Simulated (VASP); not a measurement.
# NaMgF3 (Neighborite) (Pm-3m) in VASP: notebook

Runs on NaMgF3 (Neighborite). Level: PBEsol. Tasks: single point.

Everything below comes from runs of VASP 6.6.1. Logs are shortened: lines on timing, memory, paths and dates and some standing lists are left out, and cuts for length are marked.

## (1) The cell of the first run

The structure is cubic, space group Pm-3m (No. 221). The conventional cell has a = 3.927 Å, b = 3.927 Å, c = 3.927 Å, α = 90.00°, β = 90.00°, γ = 90.00°. Na (site symmetry m-3m) has 12 F at 2.78 Å and 8 Mg at 3.40 Å within 3.7 Å. Within 2.6 Å of Mg (site symmetry m-3m) lie 6 F at 1.96 Å. Within 2.6 Å of F (site symmetry 4/mmm) lie 2 Mg at 1.96 Å.

## (2) Single point, PBEsol

INCAR

```
SYSTEM = NaMgF3
PREC = Accurate
ENCUT = 520
EDIFF = 1E-7
ISMEAR = 0
SIGMA = 0.01
LREAL = .FALSE.
LASPH = .TRUE.
NELM = 100
ALGO = Normal
ISIF = 2
LWAVE = .FALSE.
LCHARG = .FALSE.
GGA = PS
NBANDS = 23
```

KPOINTS

```
Automatic mesh
0
G
  6 6 6
  0 0 0
```

POSCAR

```
NaMgF3
1.0
    3.9270058492      0.0000000000      0.0000000000
    0.0000000000      3.9270058492      0.0000000000
    0.0000000000      0.0000000000      3.9270058492
Na Mg F
1 1 3
Direct
    0.0000000000      0.0000000000      0.0000000000
    0.5000000000      0.5000000000      0.5000000000
    0.5000000000      0.5000000000      0.0000000000
    0.0000000000      0.5000000000      0.5000000000
    0.5000000000      0.0000000000      0.5000000000
```

Potentials or basis: VASP PAW PBE potentials, release 64 (Na_pv, Mg, F).

Started as:

```bash
cat potpaw_PBE.64/Na_pv/POTCAR potpaw_PBE.64/Mg/POTCAR potpaw_PBE.64/F/POTCAR > POTCAR
mpirun -np 1 vasp_std > vasp.out
```

OUTCAR:

```text
SYSTEM = NaMgF3
   PREC = Accurate
   ENCUT = 520
   EDIFF = 1E-7
   ISMEAR = 0
   LREAL = .FALSE.
   LASPH = .TRUE.
   NELM = 100
   ISIF = 2
   GGA = PS

 ion  position               nearest neighbor table
   1  0.000  0.000  0.000-
   2  0.500  0.500  0.500-   3 1.96   4 1.96   5 1.96   3 1.96   5 1.96   4 1.96
   3  0.500  0.500  0.000-   2 1.96   2 1.96
   4  0.000  0.500  0.500-   2 1.96   2 1.96
   5  0.500  0.000  0.500-   2 1.96   2 1.96

  LATTYP: Found a simple cubic cell.
 ALAT       =     3.9270058492

  Lattice vectors:

 A1 = (   3.9270058492,   0.0000000000,   0.0000000000)
 A2 = (   0.0000000000,   3.9270058492,   0.0000000000)
 A3 = (   0.0000000000,   0.0000000000,   3.9270058492)

Analysis of symmetry for initial positions (statically):
=====================================================================
 Subroutine PRICEL returns:
 Original cell was already a primitive cell.

 Routine SETGRP: Setting up the symmetry group for a
 simple cubic supercell.

 Subroutine GETGRP returns: Found 48 space group operations
 (whereof 48 operations were pure point group operations)
 out of a pool of 48 trial point group operations.

The static configuration has the point symmetry O_h .

Analysis of symmetry for dynamics (positions and initial velocities):
=====================================================================
 Subroutine PRICEL returns:
 Original cell was already a primitive cell.

 Routine SETGRP: Setting up the symmetry group for a
 simple cubic supercell.

 Subroutine GETGRP returns: Found 48 space group operations
 (whereof 48 operations were pure point group operations)
 out of a pool of 48 trial point group operations.

The dynamic configuration has the point symmetry O_h .

 Subroutine INISYM returns: Found 48 space group operations
 (whereof 48 operations are pure point group operations),
 and found     1 'primitive' translations

----------------------------------------------------------------------------------------

                                     Primitive cell

  volume of cell :      60.5598

  direct lattice vectors                    reciprocal lattice vectors
     3.927005849  0.000000000  0.000000000     0.254646934  0.000000000  0.000000000
     0.000000000  3.927005849  0.000000000     0.000000000  0.254646934  0.000000000
     0.000000000  0.000000000  3.927005849     0.000000000  0.000000000  0.254646934

  length of vectors
     3.927005849  3.927005849  3.927005849     0.254646934  0.254646934  0.254646934

  position of ions in fractional coordinates (direct lattice)
     0.000000000  0.000000000  0.000000000
     0.500000000  0.500000000  0.500000000
     0.500000000  0.500000000  0.000000000
     0.000000000  0.500000000  0.500000000
     0.500000000  0.000000000  0.500000000

  ion indices of the primitive-cell ions
   primitive index   ion index
                 1           1
                 2           2
                 3           3
                 4           4
                 5           5

----------------------------------------------------------------------------------------

 KPOINTS: Automatic mesh

Automatic generation of k-mesh.
 Grid dimensions read from file:
 generate k-points for:    6    6    6

 Generating k-lattice:

  Cartesian coordinates                     Fractional coordinates (reciprocal lattice)
     0.042441156  0.000000000  0.000000000     0.166666667  0.000000000  0.000000000
     0.000000000  0.042441156  0.000000000     0.000000000  0.166666667  0.000000000
     0.000000000  0.000000000  0.042441156     0.000000000  0.000000000  0.166666667

  Length of vectors
     0.042441156  0.042441156  0.042441156

  Shift w.r.t. Gamma in fractional coordinates (k-lattice)
     0.000000000  0.000000000  0.000000000

 Subroutine IBZKPT returns following result:
 ===========================================

 Found     20 irreducible k-points:

 Following reciprocal coordinates:
            Coordinates               Weight
  0.000000  0.000000  0.000000      1.000000
  0.166667  0.000000  0.000000      6.000000
  0.333333  0.000000  0.000000      6.000000
  0.500000  0.000000  0.000000      3.000000
  0.166667  0.166667  0.000000     12.000000
  0.333333  0.166667  0.000000     24.000000
[... 12 lines left out ...]
  0.500000  0.500000  0.333333      6.000000
  0.500000  0.500000  0.500000      1.000000
   k-points           NKPTS =     20   k-points in BZ     NKDIM =     20   number of bands    NBANDS=     23
   number of dos      NEDOS =    301   number of ions     NIONS =      5
   total plane-waves  NPLWV =  27000
   dimension x,y,z NGX =    30 NGY =   30 NGZ =   30
   dimension x,y,z NGXF=    60 NGYF=   60 NGZF=   60
   ions per type =               1   1   3
   NGX,Y,Z   is equivalent  to a cutoff of  12.70, 12.70, 12.70 a.u.
   NGXF,Y,Z  is equivalent  to a cutoff of  25.40, 25.40, 25.40 a.u.
 SYSTEM =  NaMgF3
   PREC   = accura    normal or accurate (medium, high low for compatibility)
   ISTART =      0    job   : 0-new  1-cont  2-samecut
   ICHARG =      2    charge: 1-file 2-atom 10-const
   ISPIN  =      1    spin polarized calculation?
   LNONCOLLINEAR =      F non collinear calculations
   LSORBIT =      F    spin-orbit coupling
   LASPH  =      T    aspherical Exc in radial PAW
   ENCUT  =  520.0 eV  38.22 Ry    6.18 a.u.   7.30  7.30  7.30*2*pi/ulx,y,z
   NELM   =    100;   NELMIN=  2; NELMDL= -5     # of ELM steps
   EDIFF  = 0.1E-06   stopping-criterion for ELM
   LREAL  =      F    real-space projection
   EDIFFG = 0.1E-05   stopping-criterion for IOM
   NSW    =      0    number of steps for IOM
   IBRION =     -1    ionic relax: 0-MD 1-quasi-New 2-CG
   NFREE  =      0    steps in history (QN), initial steepest desc. (CG)
   ISIF   =      2    stress and relaxation
   ISYM   =      2    0-nonsym 1-usesym 2-fastsym
   POTIM  = 0.5000    time-step for ionic-motion
   TEBEG  =    0.0;   TEEND  =   0.0 temperature during run
   PSTRESS=    0.0 pullay stress
   NELECT =      30.0000    total number of electrons
   NUPDOWN=      -1.0000    fix difference up-down
   EMIN   =  10.00;   EMAX   =-10.00  energy-range for DOS
   EFERMI =   0.00;   METHOD = LEGACY
   ISMEAR =     0;   SIGMA  =   0.01  broadening in eV -4-tet -1-fermi 0-gaus
   EFERMI_NEDOS =   21; number of points for ismear=-14 and -15
   IALGO  =     38    algorithm
   IMIX   =      4    mixing-type and parameters
     AMIX     =   0.40;   BMIX     =  1.00
     AMIX_MAG =   1.60;   BMIX_MAG =  1.00
  volume/ion in A,a.u.               =      12.11        81.74
  Fermi-wavevector in a.u.,A,eV,Ry     =   1.295350  2.447856 22.829636  1.677931
  Thomas-Fermi vector in A             =   2.426875
   LORBIT       =      0    0 simple, 1 ext, 2 COOP (PROOUT), +10 PAW based schemes
   GGA     = PS    functional components
   LHFCALC =     F    Hartree Fock is set to
   AEXX    =    0.0000 exact exchange contribution
   IVDW    =     0    specifies the selected vdW correction
   LEPSILON=     F    determine dielectric tensor
   LRPA    =     F    only Hartree local field effects (RPA)
 non-spin polarized calculation
 Gauss-broadening in eV      SIGMA  =   0.01
  energy-cutoff  :      520.00
  volume of cell :       60.56
 maximum number of plane-waves:      1654
 NGX is ok and might be reduce to    30
   NGX = 15   NGY = 15   NGZ = 15

 number of electron      29.9999992 magnetization

 Free energy of the ion-electron system (eV)
  ---------------------------------------------------
  ext. energy  EPLUGINS =         0.00000000
  ---------------------------------------------------
  free energy    TOTEN  =       -25.01398623 eV

  energy without entropy =      -25.01398623  energy(sigma->0) =      -25.01398623

 E-fermi :  -1.6059     XC(G=0):  -9.4354

 val. band max:       -1.6517956734   @ k =   0.5000   0.5000   0.5000
 cond. band min:       4.2522663824   @ k =   0.0000   0.0000   0.0000
 fundamental gap:      5.9040620557
 Fermi energy:        -1.6059064855

 k-point     1 :       0.0000    0.0000    0.0000
  band No.  band energies     occupation
      1     -21.8705      2.00000
      2     -21.6873      2.00000
      3     -21.6873      2.00000
      4     -21.6873      2.00000
      5     -21.0652      2.00000
      6     -21.0652      2.00000
[... 15 lines left out ...]
     22      13.7717      0.00000
     23      14.4673      0.00000

 k-point     2 :       0.1667    0.0000    0.0000
  band No.  band energies     occupation
      1     -21.8773      2.00000
      2     -21.6869      2.00000
      3     -21.6869      2.00000
      4     -21.6394      2.00000
      5     -21.0959      2.00000
      6     -21.0632      2.00000
[... 15 lines left out ...]
     22      14.6632      0.00000
     23      14.6633      0.00000

 k-point     3 :       0.3333    0.0000    0.0000
  band No.  band energies     occupation
      1     -21.8926      2.00000
      2     -21.6861      2.00000
      3     -21.6861      2.00000
      4     -21.5135      2.00000
      5     -21.1876      2.00000
      6     -21.0584      2.00000
[... 15 lines left out ...]
     22      14.8952      0.00000
     23      14.8952      0.00000
[... 391 lines left out ...]
 k-point    19 :       0.5000    0.5000    0.3333
  band No.  band energies     occupation
      1     -21.7145      2.00000
      2     -21.7145      2.00000
      3     -21.6937      2.00000
      4     -21.2813      2.00000
      5     -21.2499      2.00000
      6     -21.2499      2.00000
[... 15 lines left out ...]
     22      12.5725      0.00000
     23      14.3325      0.00000

 k-point    20 :       0.5000    0.5000    0.5000
  band No.  band energies     occupation
      1     -21.6968      2.00000
      2     -21.6968      2.00000
      3     -21.6968      2.00000
      4     -21.2657      2.00000
      5     -21.2657      2.00000
      6     -21.2657      2.00000
[... 15 lines left out ...]
     22      11.4760      0.00000
     23      14.1514      0.00000

------------------------ aborting loop because EDIFF is reached ----------------------------------------

  FORCE on cell =-STRESS in cart. coord.  units (eV):
  Direction    XX          YY          ZZ          XY          YZ          ZX
  --------------------------------------------------------------------------------------
  -------------------------------------------------------------------------------------
  Total       -0.6106545     -0.6106545     -0.6106545      0.0000000     -0.0000000      0.0000000
  in kB      -16.1555417    -16.1555417    -16.1555417      0.0000000     -0.0000000      0.0000000
  external PRESSURE =     -16.1555417 kB  Pullay stress =       0.0000000 kB

 VOLUME and BASIS-vectors are now :
 -----------------------------------------------------------------------------
  energy-cutoff  :      520.00
  volume of cell :       60.56
      direct lattice vectors                 reciprocal lattice vectors
     3.927005849  0.000000000  0.000000000     0.254646934  0.000000000  0.000000000
     0.000000000  3.927005849  0.000000000     0.000000000  0.254646934  0.000000000
     0.000000000  0.000000000  3.927005849     0.000000000  0.000000000  0.254646934

 POSITION                                       TOTAL-FORCE (eV/Angst)
 -----------------------------------------------------------------------------------
      0.00000      0.00000      0.00000         0.000000      0.000000      0.000000
      1.96350      1.96350      1.96350         0.000000      0.000000      0.000000
      1.96350      1.96350      0.00000         0.000000      0.000000      0.000000
      0.00000      1.96350      1.96350         0.000000      0.000000      0.000000
      1.96350      0.00000      1.96350         0.000000      0.000000      0.000000
 -----------------------------------------------------------------------------------
    total drift:                                0.000000      0.000000     -0.000000

  FREE ENERGIE OF THE ION-ELECTRON SYSTEM (eV)
  ---------------------------------------------------
  free  energy   TOTEN  =       -25.0139862322 eV

  energy  without entropy=      -25.0139862322  energy(sigma->0) =      -25.01398623
```

Run time: 45 s. Hardware: 1 thread of Intel Xeon 8259CL, shared host; peak memory 0.18 GiB.

What came out:

| Item | Value |
| --- | --- |
| Free energy | -25.0140 eV |
| Pressure | -1.6 GPa |
| Band gap on the k mesh | 5.90 eV, indirect (least direct gap 6.35 eV) |

Caveat: the PAW data sets were made with another functional, which shifts forces and pressure a little.

## (3) Single point, PBEsol

This run uses another cell than the first one, of 12.46 Å³/atom, 1.029 times its volume.

INCAR

```
SYSTEM = NaMgF3
ALGO = Normal
EDIFF = 1E-6
ENCUT = 520
GGA = PS
ISIF = 2
ISMEAR = 0
LASPH = .True.
LCHARG = .True.
LELF = .True.
LREAL = .False.
LVHAR = .True.
LWAVE = .False.
NBANDS = 23
NELM = 100
PREC = Accurate
SIGMA = 0.01
```

KPOINTS

```
k-points
0
Gamma
  6 6 6
  0 0 0
```

POSCAR, as its differences from that of step 2:

```diff
@@ -2,5 +2,5 @@
 1.0
-    3.9270058492      0.0000000000      0.0000000000
-    0.0000000000      3.9270058492      0.0000000000
-    0.0000000000      0.0000000000      3.9270058492
+    3.9644081560      0.0000000000      0.0000000000
+    0.0000000000      3.9644081560      0.0000000000
+    0.0000000000      0.0000000000      3.9644081560
 Na Mg F
```

Potentials or basis: VASP PAW PBE potentials, release 64 (Na_pv, Mg, F).

Started as:

```bash
cat potpaw_PBE.64/Na_pv/POTCAR potpaw_PBE.64/Mg/POTCAR potpaw_PBE.64/F/POTCAR > POTCAR
mpirun -np 1 vasp_std > vasp.out
```

OUTCAR:

```text
SYSTEM = NaMgF3
   EDIFF = 1E-6
   ENCUT = 520
   GGA = PS
   ISIF = 2
   ISMEAR = 0
   LASPH = .True.
   LREAL = .False.
   NELM = 100
   PREC = Accurate

 ion  position               nearest neighbor table
   1  0.000  0.000  0.000-
   2  0.500  0.500  0.500-   3 1.98   4 1.98   5 1.98   3 1.98   5 1.98   4 1.98
   3  0.500  0.500  0.000-   2 1.98   2 1.98
   4  0.000  0.500  0.500-   2 1.98   2 1.98
[... 716 lines left out ...]
  FORCE on cell =-STRESS in cart. coord.  units (eV):
  Direction    XX          YY          ZZ          XY          YZ          ZX
  --------------------------------------------------------------------------------------
  -------------------------------------------------------------------------------------
  Total       -1.3623681     -1.3623681     -1.3623681      0.0000000      0.0000000      0.0000000
  in kB      -35.0324066    -35.0324066    -35.0324066      0.0000000      0.0000000      0.0000000
  external PRESSURE =     -35.0324066 kB  Pullay stress =       0.0000000 kB

 VOLUME and BASIS-vectors are now :
 -----------------------------------------------------------------------------
  energy-cutoff  :      520.00
  volume of cell :       62.31
      direct lattice vectors                 reciprocal lattice vectors
     3.964408156  0.000000000  0.000000000     0.252244461  0.000000000  0.000000000
     0.000000000  3.964408156  0.000000000     0.000000000  0.252244461  0.000000000
     0.000000000  0.000000000  3.964408156     0.000000000  0.000000000  0.252244461

 POSITION                                       TOTAL-FORCE (eV/Angst)
 -----------------------------------------------------------------------------------
      0.00000      0.00000      0.00000         0.000000      0.000000      0.000000
      1.98220      1.98220      1.98220         0.000000      0.000000      0.000000
      1.98220      1.98220      0.00000         0.000000      0.000000      0.000000
      0.00000      1.98220      1.98220         0.000000      0.000000      0.000000
      1.98220      0.00000      1.98220         0.000000      0.000000      0.000000
 -----------------------------------------------------------------------------------
    total drift:                                0.000000      0.000000     -0.000000

  FREE ENERGIE OF THE ION-ELECTRON SYSTEM (eV)
  ---------------------------------------------------
  free  energy   TOTEN  =       -24.9899735192 eV

  energy  without entropy=      -24.9899735192  energy(sigma->0) =      -24.98997352
```

It took 51 s on 1 thread of Intel Xeon 8259CL, shared host; peak memory 0.18 GiB.

Results:

```
Free energy            : -24.9900 eV
Pressure               : -3.5 GPa
Band gap on the k mesh : 5.78 eV, indirect (least direct gap 6.22 eV)
```

Levels at points of the mesh, in eV from the valence-band top:
| k point | band 13 | band 14 | band 15 | band 16 | band 17 | band 18 |
| --- | --- | --- | --- | --- | --- | --- |
| (0.00, 0.00, 0.00) | -0.44 | -0.44 | -0.44 | 5.78 | 13.01 | 13.31 |
| (0.50, 0.00, 0.00) | -0.83 | -0.51 | -0.51 | 8.74 | 9.09 | 14.61 |
| (0.50, 0.50, 0.00) | -1.00 | -1.00 | -0.01 | 10.33 | 10.88 | 10.88 |
| (0.50, 0.50, 0.50) | 0.00 | 0.00 | 0.00 | 10.18 | 12.56 | 12.56 |

Caveat: the PAW data sets were made with another functional, which shifts forces and pressure a little.
